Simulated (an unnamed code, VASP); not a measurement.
# Cross-check of YTe between VASP and the unnamed code, part 2 of 2

One calculation is typed for both programs; each brings its own data sets. How far apart do they land? The cell is taken from a series of runs on this material, whose earlier steps may have relaxed, scaled, displaced or heated it; both programs get it as it stands.

VASP 6.6.1 and the unnamed code.

So far: Starting point; VASP: relaxation of cell and atoms, PBEsol, pair 1; the unnamed code: relaxation of cell and atoms, PBEsol, pair 1; Comparison.

## Step 5: unnamed code: relaxation of cell and atoms, PBEsol, pair 2

Level of this step: the unnamed code beside VASP: Kohn-Sham DFT, plane waves, PBEsol (unnamed code).

The relaxed volume is the usual yardstick between codes: in a stiff, nearly cubic crystal its relative difference is about their pressure difference at one cell divided by the bulk modulus.

The cell is taken from a series of runs on this material, whose earlier steps may have relaxed, scaled, displaced or heated it; both programs get it as it stands.

input.yaml reads:

```yaml
crystal:
  lattice:
    - [0.0, -3.0396212723, -3.0396212723]
    - [0.0, 3.0396212723, -3.0396212723]
    - [6.0792425447, 0.0, 0.0]
  atoms:
    - { symbol: "Y", position: [0.5, 0.5, -0.036188719] }
    - { symbol: "Y", position: [0.0, 0.0, 0.536188719] }
    - { symbol: Te, position: [0.5, 0.5, 0.4716363908] }
    - { symbol: Te, position: [0.0, 0.0, 0.0283636092] }
kpoints:
  mp_grid: { grid: [10, 10, 8] }
hamiltonian:
  xc: pbesol
  pseudopotentials: { kind: paw, paw: { folder: soft_1 }, xc_functional: pbe }
scf:
  occupations: { method: methfessel_paxton, width: 0.2 }
output:
  forces: true
  stress: true
  eigenvalues: true
relax:
  adjacent_minimum: "off"
  f_tol: 0.002
  max_steps: 120
  cell: { stress_tol: 0.03 }
```

Run with:

```bash
> dft run input.yaml --threads 4 --pin off --max-ram 10240MiB --backend cpu --events-out ev --progress --plain --runs-dir out
```

Numbers of over 12 decimals in the logs are rounded to 6 here.

Log:

```text
[...]
Crystal: 4 atoms, lattice volume = 112.336 Å³
Basis set: ecut = 420 eV, 2173 PW (Γ), exchange–correlation on 60×60×90 points (8 copies of the dense FFT grid, shifted against one another)
Bands: 33, of which v1, the nominal top of the filled ones, is band 27 counted from 1 (26 counted from 0)
Symmetry: 16 space group operations
[...]
k-points: 105 of 800
[...]
--- Relaxed structure (7 steps of the walk, 6 accepted, 1 SCFs on fresh bases) ---
[...]
cell:  # Å, volume = 111.4778 Å³
    - [0, -2.974608, -2.974608]
    - [0, 2.974608, -2.974608]
    - [6.299394, 0, 0.0]
  atoms:
    - { symbol: Y, position: [0.5, 0.5, -0.058368] }
    - { symbol: Y, position: [0, 0, 0.558368] }
    - { symbol: Te, position: [0.5, 0.5, 0.455853] }
    - { symbol: Te, position: [0, 0, 0.044147] }
[key lines of the parts left out:]
SCF converged after 6 iterations
Free energy (F): -21398.960473 eV
Fermi energy:    12.127481 eV
P = ⅓ Tr σ = -0.0038 GPa (-0.038 kbar)
```

It took 51 s on 4 threads of Arm Neoverse V1, shared host; peak memory 0.63 GiB.

## Step 6: VASP: relaxation of cell and atoms, PBEsol, pair 2

The same cell, functional, mesh and smearing now go to VASP, with its own data sets.

INCAR reads:

```
SYSTEM = YTe
PREC = Accurate
ENCUT = 500
EDIFF = 1E-07
NELM = 120
ISMEAR = 1
SIGMA = 0.2
LREAL = .FALSE.
ALGO = Normal
GGA = PS
NBANDS = 23
LASPH = .TRUE.
LORBIT = 11
LWAVE = .FALSE.
LCHARG = .FALSE.
ISIF = 3
IBRION = 2
NSW = 80
EDIFFG = -0.005
GGA_COMPAT = .FALSE.
NELMIN = 4
KPAR = 2
```

POSCAR reads:

```
YTe
1.0
    0.0000000000     -3.0396210000     -3.0396210000
    0.0000000000      3.0396210000     -3.0396210000
    6.0792430000      0.0000000000      0.0000000000
Y Te
2 2
Direct
    0.5000000000      0.5000000000      0.9638112837
    0.0000000000      0.0000000000      0.5361886340
    0.5000000000      0.5000000000      0.4716363534
    0.0000000000      0.0000000000      0.0283635643
```

KPOINTS reads:

```
Automatic mesh
0
Gamma
10 10 8
0 0 0
```

The projector-augmented-wave data sets are Y_sv and Te (PBE family, release 64).

Run with:

```bash
> mpirun -np 2 vasp_std
```

Log:

```text
[banner, memory and clock lines left out]
running    2 mpi-ranks, on    1 nodes
[...]
[... a notice as in an earlier step ...]

 LDA part: xc-table for (Slater+PW92), standard interpolation
 POSCAR, INCAR and KPOINTS ok, starting setup
[...]
entering main loop
       N       E                     dE             d eps       ncg     rms          rms(c)
DAV:   1     0.162654380431E+03    0.16265E+03   -0.15344E+04  4830   0.129E+03
DAV:   2    -0.134016292999E+02   -0.17606E+03   -0.17024E+03  5837   0.291E+02
DAV:   3    -0.263003574753E+02   -0.12899E+02   -0.12788E+02  8008   0.550E+01
DAV:   4    -0.271618104968E+02   -0.86145E+00   -0.85945E+00  7189   0.132E+01
[...]
DAV:  13    -0.261873844877E+02    0.34928E-05   -0.16709E-05  6306   0.251E-02    0.102E-02
DAV:  14    -0.261873845132E+02   -0.25517E-07   -0.13185E-06  6885   0.549E-03    0.466E-03
DAV:  15    -0.261873844660E+02    0.47226E-07   -0.79356E-08  4452   0.171E-03
   1 F= -.26187384E+02 E0= -.26187139E+02  d E =-.261874E+02
[... from here on, the cycles between the ionic steps are left out ...]
   2 F= -.26204191E+02 E0= -.26203378E+02  d E =-.168068E-01
   3 F= -.26204523E+02 E0= -.26203768E+02  d E =-.171387E-01
  22 F= -.26241330E+02 E0= -.26240707E+02  d E =-.115552E-03
  23 F= -.26241382E+02 E0= -.26240802E+02  d E =-.166827E-03
  24 F= -.26241424E+02 E0= -.26240836E+02  d E =-.428802E-04
  25 F= -.26241506E+02 E0= -.26240891E+02  d E =-.124333E-03
  26 F= -.26241453E+02 E0= -.26240784E+02  d E =-.718233E-04
  27 F= -.26241520E+02 E0= -.26240887E+02  d E =-.138496E-03
  28 F= -.26241545E+02 E0= -.26240906E+02  d E =-.246488E-04
  29 F= -.26241556E+02 E0= -.26240910E+02  d E =-.356792E-04
  30 F= -.26241567E+02 E0= -.26240917E+02  d E =-.114650E-04
  31 F= -.26241570E+02 E0= -.26240915E+02  d E =-.146985E-04
[...]
reached required accuracy - stopping structural energy minimisation
```

Hardware: 2 MPI ranks of Intel Xeon 6975P-C (Granite Rapids), shared host.

From OUTCAR (step 6):

```text
  Total       -0.0008445     -0.0037188     -0.0037188      0.0000000      0.0000000      0.0000000
  in kB       -0.0121318     -0.0534230     -0.0534230      0.0000000      0.0000000      0.0000000
  external PRESSURE =      -0.0396593 kB  Pullay stress =       0.0000000 kB

 POSITION                                       TOTAL-FORCE (eV/Angst)
 -----------------------------------------------------------------------------------
      5.93242      0.00000     -2.97490         0.003365      0.000000      0.000000
      3.51902      0.00000      0.00000        -0.003365     -0.000000     -0.000000
      2.87161      0.00000     -2.97490         0.000143      0.000000      0.000000
      0.27887      0.00000      0.00000        -0.000143     -0.000000     -0.000000
 -----------------------------------------------------------------------------------
    total drift:                               -0.000000     -0.000000      0.000000

  FREE ENERGIE OF THE ION-ELECTRON SYSTEM (eV)
  ---------------------------------------------------
  free  energy   TOTEN  =       -26.2415704373 eV

  energy  without entropy=      -26.2396053533  energy(sigma->0) =      -26.24091541

[... 2 parts as in an earlier step ...]

[... 2 further parts left out ...]
[key lines of the parts left out:]
E-fermi :   6.7040
```

## Step 7: Comparison

What differs besides the data sets and the points named for the pairs above, as far as they apply: the data sets hold 54 valence electrons in the unnamed code (on its PAW soft_1 files) and 34 in VASP. Total energies have different zeros and are not compared.

Compared:

| quantity | unnamed code | VASP | difference |
| --- | --- | --- | --- |
| volume (Å³) | 111.48 | 111.53 | -0.04 % |
| edge a after relaxation, in the typed setting (Å) | 4.207 | 4.207 | -0.01 % |
| edge c after relaxation, in the typed setting (Å) | 6.299 | 6.301 | -0.03 % |

## Step 8: unnamed code: zone-centre phonons, PBEsol

Second derivatives magnify differences that forces hide, and they need a tight electronic threshold. This pair takes another cell of the material, with 2 atoms against 4 for the pair before.

The cell is taken from a series of runs on this material, whose earlier steps may have relaxed, scaled, displaced or heated it; both programs get it as it stands.

input.yaml, the sections that differ from step 5:

```yaml
crystal:
  lattice:
    - [0.0, 3.0396212723, 3.0396212723]
    - [3.0396212723, 0.0, 3.0396212723]
    - [3.0396212723, 3.0396212723, 0.0]
  atoms:
    - { symbol: "Y", position: [0.5, 0.5, 0.5] }
    - { symbol: Te, position: [0.0, 0.0, 0.0] }
kpoints:
  mp_grid: { grid: [12, 12, 12] }
output:
  eigenvalues: true
phonons:
  method: dfpt
# hamiltonian, scf: as in step 5
# relax: removed
```

Run with:

```bash
> dft run input.yaml --threads 4 --pin off --max-ram 10240MiB --backend cpu --events-out ev --progress --plain --runs-dir out
```

Log:

```text
[...]
Crystal: 2 atoms, lattice volume = 56.168 Å³
Basis set: ecut = 420 eV, 1067 PW (Γ), exchange–correlation on 60×60×60 points (8 copies of the dense FFT grid, shifted against one another)
Bands: 18, of which v1, the nominal top of the filled ones, is band 14 counted from 1 (13 counted from 0)
Symmetry: 48 space group operations
k-points: 163 of 1728 (irreducible under 8 space group operations, time reversal used)
[...]
k mesh reduced under 8 symmetry operations, with k and −k counted as one. Each operation leaves every solved perturbation unchanged. A smaller set is not used because it would not reduce the number of displacements times k-points to solve
  ASR residual: 5.764e-5 → 0.000e0 eV/Å²; symmetrization residual: 7.347e-6 eV/Å²
  ASR residual per site (eV/Å²): 1.86e-5 5.76e-5
  Γ frequencies (cm⁻¹): 0.00 0.00 0.00 177.34 177.34 177.34
  non-analytic LO–TO correction: not included (Born effective charges unavailable; polar crystals: no LO–TO splitting at Γ)
[key lines of the parts left out:]
SCF converged after 10 iterations
Free energy (F): -10699.453080 eV
Fermi energy:    12.331599 eV
```

It took 14 s on 4 threads of Arm Neoverse V1, shared host; peak memory 0.77 GiB.

## Step 9: VASP: zone-centre phonons, PBEsol

The same cell, functional, mesh and smearing now go to VASP, with its own data sets.

INCAR reads:

```
SYSTEM = YTe
PREC = Accurate
ENCUT = 500
EDIFF = 1E-08
NELM = 120
ISMEAR = 1
SIGMA = 0.2
LREAL = .FALSE.
ALGO = Normal
GGA = PS
NBANDS = 14
LASPH = .TRUE.
LORBIT = 11
LWAVE = .FALSE.
LCHARG = .FALSE.
ISIF = 2
IBRION = 8
GGA_COMPAT = .FALSE.
KPAR = 2
```

POSCAR reads:

```
YTe
1.0
    0.0000000000      3.0396212723      3.0396212723
    3.0396212723      0.0000000000      3.0396212723
    3.0396212723      3.0396212723      0.0000000000
Y Te
1 1
Direct
    0.5000000000      0.5000000000      0.5000000000
    0.0000000000      0.0000000000      0.0000000000
```

KPOINTS reads:

```
Automatic mesh
0
Gamma
12 12 12
0 0 0
```

Run with:

```bash
> mpirun -np 2 vasp_std
```

Log:

```text
[banner, memory and clock lines left out]
running    2 mpi-ranks, on    1 nodes
[...]
[... a notice as in an earlier step ...]

 LDA part: xc-table for (Slater+PW92), standard interpolation
 POSCAR, INCAR and KPOINTS ok, starting setup
[...]
entering main loop
       N       E                     dE             d eps       ncg     rms          rms(c)
DAV:   1     0.557426495377E+02    0.55743E+02   -0.73260E+03  2016   0.101E+03
DAV:   2    -0.983190963849E+01   -0.65575E+02   -0.62700E+02  2670   0.216E+02
DAV:   3    -0.135093783261E+02   -0.36775E+01   -0.36431E+01  3452   0.375E+01
DAV:   4    -0.135966292817E+02   -0.87251E-01   -0.87225E-01  2412   0.530E+00
[...]
DAV:  13    -0.130934710372E+02    0.19096E-06   -0.72803E-07  2710   0.646E-03    0.573E-03
DAV:  14    -0.130934710726E+02   -0.35425E-07   -0.10660E-07  2574   0.203E-03    0.154E-03
DAV:  15    -0.130934710730E+02   -0.35311E-09   -0.81139E-09  1636   0.685E-04
   1 F= -.13093471E+02 E0= -.13094692E+02  d E =0.366372E-02
[...]
RMM:  18    -0.280386125215E+00   -0.10272E-06   -0.48975E-06 10795   0.719E-04    0.519E-04
RMM:  19    -0.280386145968E+00   -0.20753E-07   -0.45118E-06  9741   0.648E-04    0.559E-04
RMM:  20    -0.280386222544E+00   -0.76576E-07   -0.41101E-06 10086   0.590E-04    0.583E-04
 first order change of Fermi-energy   0.29880E-03
 force on displaced ion       1 direction 1 :  -6.084   0.000   0.000
 Linear response progress:
  Degree of freedom:   2/  2
       N       E                     dE             d eps       ncg     rms          rms(c)
RMM:   1    -0.504984782792E-01   -0.50498E-01    0.19280E-02 10756   0.103E+00
RMM:   2    -0.474702069301E-01    0.30283E-02   -0.35025E-03  9036   0.306E-01    0.252E-01
RMM:   3    -0.477497449559E-01   -0.27954E-03   -0.41870E-04  9069   0.922E-02    0.146E-01
RMM:   4    -0.480836359914E-01   -0.33389E-03   -0.11265E-04  8864   0.472E-02    0.138E-02
[...]
RMM:  12    -0.481065688034E-01   -0.11798E-07    0.27805E-09 10237   0.378E-05    0.571E-06
RMM:  13    -0.481065597240E-01    0.90794E-08    0.13100E-07 10303   0.179E-05    0.214E-06
RMM:  14    -0.481065559009E-01    0.38230E-08    0.29333E-09  8846   0.821E-06    0.300E-07
 first order change of Fermi-energy   0.73663E-04
 force on displaced ion       2 direction 1 :  -6.073   0.000   0.000
 Linear response finished
```

OUTCAR, selected parts (step 9):

```text
  Total        0.0140909      0.0140909      0.0140909      0.0000000     -0.0000000      0.0000000
  in kB        0.4019408      0.4019408      0.4019408      0.0000000     -0.0000000      0.0000000
  external PRESSURE =       0.4019408 kB  Pullay stress =       0.0000000 kB

 POSITION                                       TOTAL-FORCE (eV/Angst)
 -----------------------------------------------------------------------------------
      3.03962      3.03962      3.03962         0.000000     -0.000000     -0.000000
      0.00000      0.00000      0.00000        -0.000000      0.000000      0.000000
 -----------------------------------------------------------------------------------
    total drift:                                0.000000     -0.000000      0.000000

[... 2 further parts left out ...]
```

## Step 10: Side by side

What differs besides the data sets and the points named for the pairs above, as far as they apply: the data sets hold 27 valence electrons in the unnamed code (on its PAW soft_1 files) and 17 in VASP. Total energies have different zeros and are not compared.

Compared:

| quantity | unnamed code | VASP | difference |
| --- | --- | --- | --- |
| optical mode 1 to 3 (cm⁻¹) | 177.3 | 177.6 | -0.16 % |

Modes are paired by rising frequency, not by their patterns, so a pair may set unlike modes beside each other; they are those without the splitting of longitudinal modes.

## Step 11: Results

- difference in volume (relaxation of cell and atoms, PBEsol, pair 1): -0.082 %
- difference in volume (relaxation of cell and atoms, PBEsol, pair 2): -0.045 %
- r.m.s. difference of the optical zone-centre modes, each program's sorted by frequency (zone-centre phonons, PBEsol): 0.28 cm⁻¹

**Reading.** The difference in volume is -0.082 % (relaxation of cell and atoms, PBEsol, pair 1), within the 1.2 % picked in this series as the mark of a large difference, as far as the stopping tolerances let one tell. The data sets hold unlike numbers of valence electrons (54 in the unnamed code and 34 in VASP and 27 in the unnamed code and 17 in VASP), so part of the differences may come from the potentials. How closely two codes agree says nothing of how well the functional describes the real material.

[Lines on the potential files, build, host, timing and source positions are cut from VASP's logs without a mark.]

[Logs are printed without paths, hosts, clocks, repeated set-up lines and the standing remarks that a program may print on its own settings, such as how far it seeks lower states.]

[Hosts, paths, dates, database ids (printed as entryN), source tags and the programs' standing remarks are cut or masked in the printed files.]

[VASP runs that did not converge can be left out without a line of their own.]
